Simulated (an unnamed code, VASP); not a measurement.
**BAs in two plane-wave programs**

Wanted: the spread between two codes on one cell, functional and k mesh. The cell is taken from a series of VASP runs on this material, whose earlier steps may have relaxed, scaled or displaced it; both programs get it as it stands.

Main program and level: unnamed code; plane waves, with VASP 6.6.1 beside it; zone-centre phonons at LDA.

**1. Set-up**

The structure is cubic, space group F-43m (No. 216). The conventional cell has a = 4.743 Å, b = 4.743 Å, c = 4.743 Å, α = 90.00°, β = 90.00°, γ = 90.00°. As has 4 B at 2.05 Å nearest. Nearest to B lie 4 As at 2.05 Å. Farther neighbours are not listed.

**2. The unnamed code: zone-centre phonons, LDA**

The unnamed code runs on its default PAW (the set named soft_2) files.

Second derivatives magnify differences that forces hide, and they need a tight electronic threshold.

The input, input.yaml:

```yaml
crystal:
  lattice:
    - [0.0, 2.3712535236, 2.3712535236]
    - [2.3712535236, 0.0, 2.3712535236]
    - [2.3712535236, 2.3712535236, 0.0]
  atoms:
    - { symbol: As, position: [0.75, 0.75, 0.75] }
    - { symbol: B, position: [0.0, 0.0, 0.0] }
hamiltonian:
  xc: lda
  pseudopotentials: { kind: paw }
kpoints:
  mp_grid: { grid: [8, 8, 8] }
scf:
  occupations: { method: fixed }
phonons:
  method: dfpt
  qpoints: [[0, 0, 0]]
  dielectric: true
  rigid_motions: translations
```

Run with:

```console
$ dft run input.yaml --threads 4 --pin off --max-ram 9216MiB --backend cpu --events-out ev --progress --plain --runs-dir out
```

Numbers of over 12 decimals in the logs are rounded to 6 here.

The program printed:

```text
Engine: dft, aarch64-unknown-linux-gnu
Pseudopotentials: kind: paw
Pseudopotential: As, paw, valence charge 15, recommended cutoff 420 eV (normal), As.paw
Pseudopotential: B, paw, valence charge 3, recommended cutoff 420 eV (normal), B.paw
Functional definition: SPW92
  exchange = slater_x
  correlation = pw_c
Crystal: 2 atoms, lattice volume = 26.666 Å³
Basis set: ecut = 420 eV, 531 PW (Γ), exchange–correlation on 48×48×48 points (8 copies of the dense FFT grid, shifted against one another)
Bands: 13, of which v1, the nominal top of the filled ones, is band 9 counted from 1 (8 counted from 0)
Symmetry: 24 space group operations
k-points: 95 of 512 (irreducible under 4 space group operations, time reversal used)
Non-local potential: As, projectors of the file, l = 0: 2, l = 1: 2, l = 2: 3, l = 3: 1
Non-local potential: B, projectors of the file, l = 0: 2, l = 1: 2, l = 2: 1
PAW form: soft (Blöchl's): semilocal exchange-correlation on the pseudo side does not see the compensation charge
PAW frozen core: As, regenerated for the run's functional, and the local potential with it (the file was generated under x = pbe(κ = 0.804, μ = 0.219515), c = pbe(β = 0.066725))
PAW frozen core: B, regenerated for the run's functional, and the local potential with it (the file was generated under x = pbe(κ = 0.804, μ = 0.219515), c = pbe(β = 0.066725))
PAW one-centre angular grid: As, 590 points (default); XC on 64 Gauss nodes
PAW one-centre angular grid: B, 110 points (default); XC on 64 Gauss nodes
Initial density: superposition of atomic densities (neutral atoms: chi_scale 0, normalization atom), corrected by the library's trained network
Initial wavefunctions: pseudopotential atomic-orbital guess
Functional: x = slater, c = lda
SCF iter   1: F=—  HF=-4923.530803 eV  |F-HF|=—  |Δ(HF+E_count)|=         —  Δρ=7.21e-3  dr2=1.38e-2  ethr=1.77e-3  ⟨swp⟩=4.4  Hψ=6205  notcnv=0  defer=147
preconditioner: auto → none  [insulator: Δε(μ)=1.121 eV  Ē_g=12.525 eV  n_scr=8 (ndim 8)  ℏωp=20.3 eV  f_vac=0.000  ε∞_Penn≈3.6]
SCF iter   2: F=—  HF=-4923.526383 eV  |F-HF|=—  |Δ(HF+E_count)|=   4.42e-3  Δρ=2.17e-3  dr2=7.00e-4  ethr=7.64e-5  ⟨swp⟩=2.0  Hψ=2242  notcnv=0  defer=179
SCF iter   3: F=—  HF=-4923.526055 eV  |F-HF|=—  |Δ(HF+E_count)|=   3.28e-4  Δρ=1.06e-3  dr2=1.25e-4  ethr=3.89e-6  ⟨swp⟩=2.0  Hψ=2291  notcnv=0  defer=179
SCF iter   4: F=—  HF=-4923.526031 eV  |F-HF|=—  |Δ(HF+E_count)|=   2.41e-5  Δρ=3.93e-4  dr2=1.58e-5  ethr=6.92e-7  ⟨swp⟩=1.0  Hψ=1235  notcnv=0  defer=42
SCF iter   5: F=—  HF=-4923.526027 eV  |F-HF|=—  |Δ(HF+E_count)|=   4.40e-6  Δρ=7.05e-5  dr2=5.25e-7  ethr=8.79e-8  ⟨swp⟩=2.1  Hψ=1968  notcnv=0
SCF iter   6: F=—  HF=-4923.526026 eV  |F-HF|=—  |Δ(HF+E_count)|=   4.74e-7  Δρ=6.59e-6  dr2=4.00e-9  ethr=2.91e-9  ⟨swp⟩=1.1  Hψ=1263  notcnv=0
SCF iter   7: F=-4923.526026 eV  HF=-4923.526026 eV  |F-HF|=1.36e-11  |Δ(HF+E_count)|=  5.06e-10  Δρ=3.89e-7  dr2=2.94e-11  ethr=1.00e-12  ⟨swp⟩=4.8  Hψ=6455  notcnv=0
SCF 1 converged in 7 iterations: F = -4923.526026 eV  dr2 = 2.94e-11
  greatest PAW one-centre occupation: 0.999 electrons in one spin orbital (limit 2), on the As atom at site 0 (counted from 0), in its partial waves of l = 2
NSCF: frozen V_eff on 11 k-points
DFPT response loops at Γ: preconditioner auto → none (the input reference at scf.mixing.eps_inf says where Resta's filter doesn't serve); β = 0.50; Broyden in place of MSR1
── the response to a field inside a basis, on 8×8×8 k-points: an SCF that follows is theirs, and a resumed run solves both again ──
Bands: 10, of which v1, the nominal top of the filled ones, is band 9 counted from 1 (8 counted from 0)
k-points: 60 of 512 (irreducible under 6 space group operations, time reversal used)
Initial density: handed on by an earlier stage of this run
Initial wavefunctions: pseudopotential atomic-orbital guess (no wavefunctions were taken with the density)
Eigensolver: Dense (60 Hₖ)
SCF iter   1: F=—  HF=-4923.528085 eV  |F-HF|=—  |Δ(HF+E_count)|=         —  Δρ=1.45e-4  dr2=2.59e-6  ethr=1.00e-1
preconditioner: auto → none  [insulator: Δε(μ)=1.445 eV  Ē_g=9.754 eV  n_scr=8 (ndim 8)  ℏωp=20.3 eV  f_vac=0.000  ε∞_Penn≈5.3]
SCF iter   2: F=—  HF=-4923.528083 eV  |F-HF|=—  |Δ(HF+E_count)|=   1.72e-6  Δρ=7.95e-5  dr2=6.10e-7  ethr=1.44e-8
SCF iter   3: F=-4923.528083 eV  HF=-4923.528083 eV  |F-HF|=8.26e-9  |Δ(HF+E_count)|=   6.97e-8  Δρ=2.33e-5  dr2=5.31e-8  ethr=3.39e-9
SCF 1 converged in 3 iterations: F = -4923.528083 eV  dr2 = 5.31e-8
DFPT response loops at Γ: mixed as the last ones told, above
WARN: field response: ε∞ stands inside a basis, on 8×8×8 points; the force constants stand on the 8×8×8 k-mesh, whose period is 11.36 times the interband length at k = (0.0000, 0.0000, 0.0000), direct gap 3.281 eV, under 14: take them and everything formed from them as unconverged, and compare with a denser kpoints.mp_grid
SCF converged after 7 iterations
Free energy (F): -4923.526026 eV
Harris-Foulkes:  -4923.526026 eV  (|F-HF|=1.36e-11)
Internal energy: -4923.526026 eV  (E = F + TS)
E sigma→0 (E₀):  -4923.526026 eV
Fermi energy:    11.190350 eV
--- Per-component energies (eV) ---
  E_band       = -210.967304
  E_kinetic    = 153.590516
  E_local      = -1683.945980  (includes V_loc(G=0)·N_el)
  E_nonlocal   = -651.934998
  E_hartree    = 934.257344
  E_xc         = -111.430316
  E_vxc        = -118.369597  (∫ρ·V_xc dr)
  E_paw        = -1827.856853  (= ΣΔE_a)
  E_vpaw       = 221.178250  (= ΣTr[D̂ρ^β])
  E_aug_tail   = 0.000009  (compensation charges beyond the density's cutoff)
  E_ewald      = -1738.326813
  E_core_change = 2.121064  (= ΣΔE_core)
  E_smearing   = -0.000000  (= −TS)
  E_closure    = 0.000000  (closes the sum)
  Σ components = -4923.526026   (vs F -4923.526026, Δ=0.00e0)
--- Band table (eV; the first three rows and the last of 95) ---
  k-point 0: bands = [... 5 lower, -4.3999, 11.1904, 11.1904, 11.1904, 14.4712, 14.4712, 14.4712, 16.1158]
  k-point 1: bands = [... 5 lower, -4.1397, 9.2125, 10.7425, 10.7425, 14.6290, 15.0591, 15.0591, 17.3263]
  k-point 2: bands = [... 5 lower, -3.3815, 6.2008, 10.0199, 10.0199, 14.3393, 15.8652, 15.8652, 19.1527]
  k-point 94: bands = [... 5 lower, -0.0015, 3.1682, 5.5604, 5.8625, 16.3970, 17.1654, 17.9469, 18.3769]
--- Phonons (Γ-DFPT): 2 representative perturbations + reference, on 95 of 512 k-points (Σ response iterations 6) ---
  k mesh reduced under 4 symmetry operations, with k and −k counted as one. Each operation leaves every solved perturbation unchanged. A smaller set is not considered because the run solves the response to a homogeneous field
  ASR residual: 2.033e-4 → 0.000e0 eV/Å²; symmetrization residual: 5.433e-7 eV/Å²
  ASR residual per site (eV/Å²): 2.03e-4 8.10e-5
  Γ frequencies (cm⁻¹): 0.00 0.00 0.00 695.65 695.65 695.65
  ε∞ (high-frequency dielectric tensor):
        9.685948     0.000000     0.000000
        0.000000     9.685948     0.000000
        0.000000     0.000000     9.685948
  ε⁰ (static dielectric tensor: ions relaxed, cell fixed):
        9.795282     0.000000     0.000000
        0.000000     9.795282     0.000000
        0.000000     0.000000     9.795282
  ε⁰ − ε∞ (ionic part):
        0.109334    -0.000000    -0.000000
       -0.000000     0.109334     0.000000
       -0.000000     0.000000     0.109334
  softest optical mode at Γ: 695.65 cm⁻¹; the repairs (sum rule, projections) moved no ω² at Γ by more than (1.46 cm⁻¹)²
  Born effective charges Z* (e; rows j = field, columns β = displacement):
    site 0:
         0.52046   -0.00000    0.00000
        -0.00000    0.52046    0.00000
        -0.00000    0.00000    0.52046
    site 1:
        -0.52046    0.00000   -0.00000
         0.00000   -0.52046   -0.00000
         0.00000   -0.00000   -0.52046
  Z* charge neutrality: 2.277e-4 e pre-enforcement
  solved inside a basis spanned on kpoints, on 8×8×8 k-points, its susceptibility summed on 12×12×12: ε∞ is read to err by 3.2e-2, Z* by 1.6e-2 e (field_mesh: kpoints solves on kpoints); Z* is corrected for what the basis lacks
  optical modes at Γ without the LO–TO term, one row a degenerate level:
      ω (cm⁻¹)  modes    IR ((D/Å)²/amu)
        695.65      3             1.9846
  optical modes at Γ + LO–TO along q̂ = [1.0000, 0.0000, 0.0000]:
      ω (cm⁻¹)  modes    IR ((D/Å)²/amu)
        695.65      2             1.3230
        699.57      1             0.6615
  optical modes at Γ + LO–TO along q̂ = [0.0000, 1.0000, 0.0000]:
      ω (cm⁻¹)  modes    IR ((D/Å)²/amu)
        695.65      2             1.3230
        699.57      1             0.6615
  optical modes at Γ + LO–TO along q̂ = [0.0000, 0.0000, 1.0000]:
      ω (cm⁻¹)  modes    IR ((D/Å)²/amu)
        695.65      2             1.3230
        699.57      1             0.6615
--- Phonons (arbitrary-q DFPT): 1 explicit q-point ---
  q = [0, 0, 0] (of the zone-centre solve; hermiticity 6.46e-8, symmetrization 2.53e-13): -0.00 0.00 0.00 695.65 695.65 695.65
  sum rule: each row above includes the acoustic sum rule's correction from the zone centre's row sums; it moved no ω² by more than (1.43 cm⁻¹)²
```

Wall time 8.5 s (4 threads of Arm Neoverse V2, shared host); peak memory 0.42 GiB.

(Continued in part 2 of 2.)

[Lines on the potential files, build, host, timing and source positions are cut from VASP's logs without a mark.]

[Logs are printed without paths, hosts, clocks, repeated set-up lines and the standing remarks that a program may print on its own settings, such as how far it seeks lower states.]

[Hosts, paths, dates, database ids (printed as entryN), source tags and the programs' standing remarks are cut or masked in the printed files.]
